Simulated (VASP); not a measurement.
# Al₂O₃: forms and broadenings of the independent-particle spectrum

Al₂O₃, R3m (no. 160), 5 atoms in the cell. PBE, independent-particle dielectric function; PAW potentials Al, O (PBE set).

## Input

INCAR.step1:
```
PREC = Accurate
ENCUT = 460
ISMEAR = 0
SIGMA = 0.02
EDIFF = 1E-8
LASPH = True
KPAR = 4
LWAVE = False
LCHARG = False
LEPSILON = True
```

INCAR.step2, as INCAR.step1 but for:
```
- LWAVE = False
- LEPSILON = True
+ LWAVE = True
+ NBANDS = 68
```

INCAR.step3:
```
PREC = Accurate
ENCUT = 460
ISMEAR = 0
SIGMA = 0.02
EDIFF = 1E-7
LASPH = True
KPAR = 4
LWAVE = False
LCHARG = False
LOPTICS = True
NBANDS = 68
NEDOS = 2000
CSHIFT = 0.1
ALGO = None
NELM = 1
ISTART = 1
```

INCAR.step4, as INCAR.step3 but for:
```
+ LNABLA = True
```

INCAR.step5, as INCAR.step4 but for:
```
- LNABLA = True
+ LPEAD = True
+ IPEAD = 3
```

INCAR.step6, as INCAR.step5 but for:
```
- IPEAD = 3
+ IPEAD = 2
```

INCAR.step7 changes the same tag again: IPEAD = 4.

INCAR.step8, as INCAR.step7 but for:
```
- CSHIFT = 0.1
- LPEAD = True
- IPEAD = 4
+ CSHIFT = 0.01
```

INCAR.step9, as INCAR.step8 but for:
```
- CSHIFT = 0.01
+ CSHIFT = 0.2
```

INCAR.step10 changes the same tag again: CSHIFT = 0.05.

INCAR.step11, as INCAR.step10 but for:
```
- ISMEAR = 0
- CSHIFT = 0.05
+ ISMEAR = -5
+ CSHIFT = 0.1
```

INCAR.step12, as INCAR.step11 but for:
```
- ISMEAR = -5
- SIGMA = 0.02
+ ISMEAR = 0
+ SIGMA = 0.2
```

INCAR.step13, as INCAR.step12 but for:
```
- SIGMA = 0.2
+ SIGMA = 0.02
+ OMEGAMAX = 12
```

INCAR.step14, as INCAR.step13 but for:
```
- OMEGAMAX = 12
+ OMEGAMAX = 60
```

KPOINTS:
```
k-points
0
Gamma
  7 7 7
```

POSCAR:
```
Al2O3
1.0
    1.5008432480      0.8665122532      5.7667137800
   -1.5008432480      0.8665122532      5.7667137800
    0.0000000000     -1.7330245065      5.7667137800
Al O
2 3
Direct
    0.3067396100      0.3067396100      0.3067396100
    0.8070612800      0.8070612800      0.8070612800
    0.1934948100      0.1934948100      0.1934948100
    0.4178758700      0.4178758700      0.4178758700
    0.9718274100      0.9718274100      0.9718274100
```

Commands (each step's output is kept before the next begins):
```
cat potpaw_PBE.64/Al/POTCAR potpaw_PBE.64/O/POTCAR > POTCAR
cp INCAR.step1 INCAR
mpirun -np 4 vasp_std > vasp.out
rm WAVECAR CHG
cp INCAR.step2 INCAR
mpirun -np 4 vasp_std > vasp.out
cp INCAR.step3 INCAR
mpirun -np 4 vasp_std > vasp.out
cp INCAR.step4 INCAR
mpirun -np 4 vasp_std > vasp.out
cp INCAR.step5 INCAR
mpirun -np 4 vasp_std > vasp.out
cp INCAR.step6 INCAR
mpirun -np 4 vasp_std > vasp.out
cp INCAR.step7 INCAR
mpirun -np 4 vasp_std > vasp.out
cp INCAR.step8 INCAR
mpirun -np 4 vasp_std > vasp.out
cp INCAR.step9 INCAR
mpirun -np 4 vasp_std > vasp.out
cp INCAR.step10 INCAR
mpirun -np 4 vasp_std > vasp.out
cp INCAR.step11 INCAR
mpirun -np 4 vasp_std > vasp.out
cp INCAR.step12 INCAR
mpirun -np 4 vasp_std > vasp.out
cp INCAR.step13 INCAR
mpirun -np 4 vasp_std > vasp.out
cp INCAR.step14 INCAR
mpirun -np 4 vasp_std > vasp.out
```

## Result

- Direct gap on the mesh (eV): 4.30
- Gap on the mesh (eV): 4.30
- Bands: 68

One ground state, settings moved in the last step alone:

| Settings | ε at zero frequency | Mean energy of the absorption, weighted by Im ε (eV) | Time (s) |
|---|---|---|---|
| longitudinal form, CSHIFT 0.1 | 3.30 | 13.35 | 10 |
| transversal form (LNABLA) | 3.25 | 13.33 | 9 |
| finite differences (LPEAD), order 3 | 3.30 | 13.37 | 37 |
| finite differences (LPEAD), order 2 | 3.29 | 13.40 | 29 |
| finite differences (LPEAD), order 4 | 3.30 | 13.36 | 42 |
| CSHIFT 0.01 | 3.30 | 13.43 | 7 |
| CSHIFT 0.2 | 3.30 | 13.32 | 7 |
| CSHIFT 0.05 | 3.30 | 13.37 | 6 |
| tetrahedron method | 3.29 | 13.39 | 8 |
| SIGMA 0.2 | 3.30 | 13.35 | 10 |
| OMEGAMAX 12, which cuts the spectrum short | 2.04 | – | 9 |
| OMEGAMAX 60 | 3.30 | 13.35 | 8 |

The mean energy covers the spectrum up to 20 eV.

On the same mesh, density-functional perturbation theory with local fields gives ε = 3.24.

Limits: The 7×7×7 mesh is coarse for a spectrum: peaks stand apart that a denser mesh merges; ε and the spectrum are means over the tensor's diagonal, which can differ by direction here.

VASP 6.6.1 took 823 s on 4 cores (Intel Xeon Platinum 8259CL @ 2.50GHz (Skylake/Cascade Lake)), a shared host.
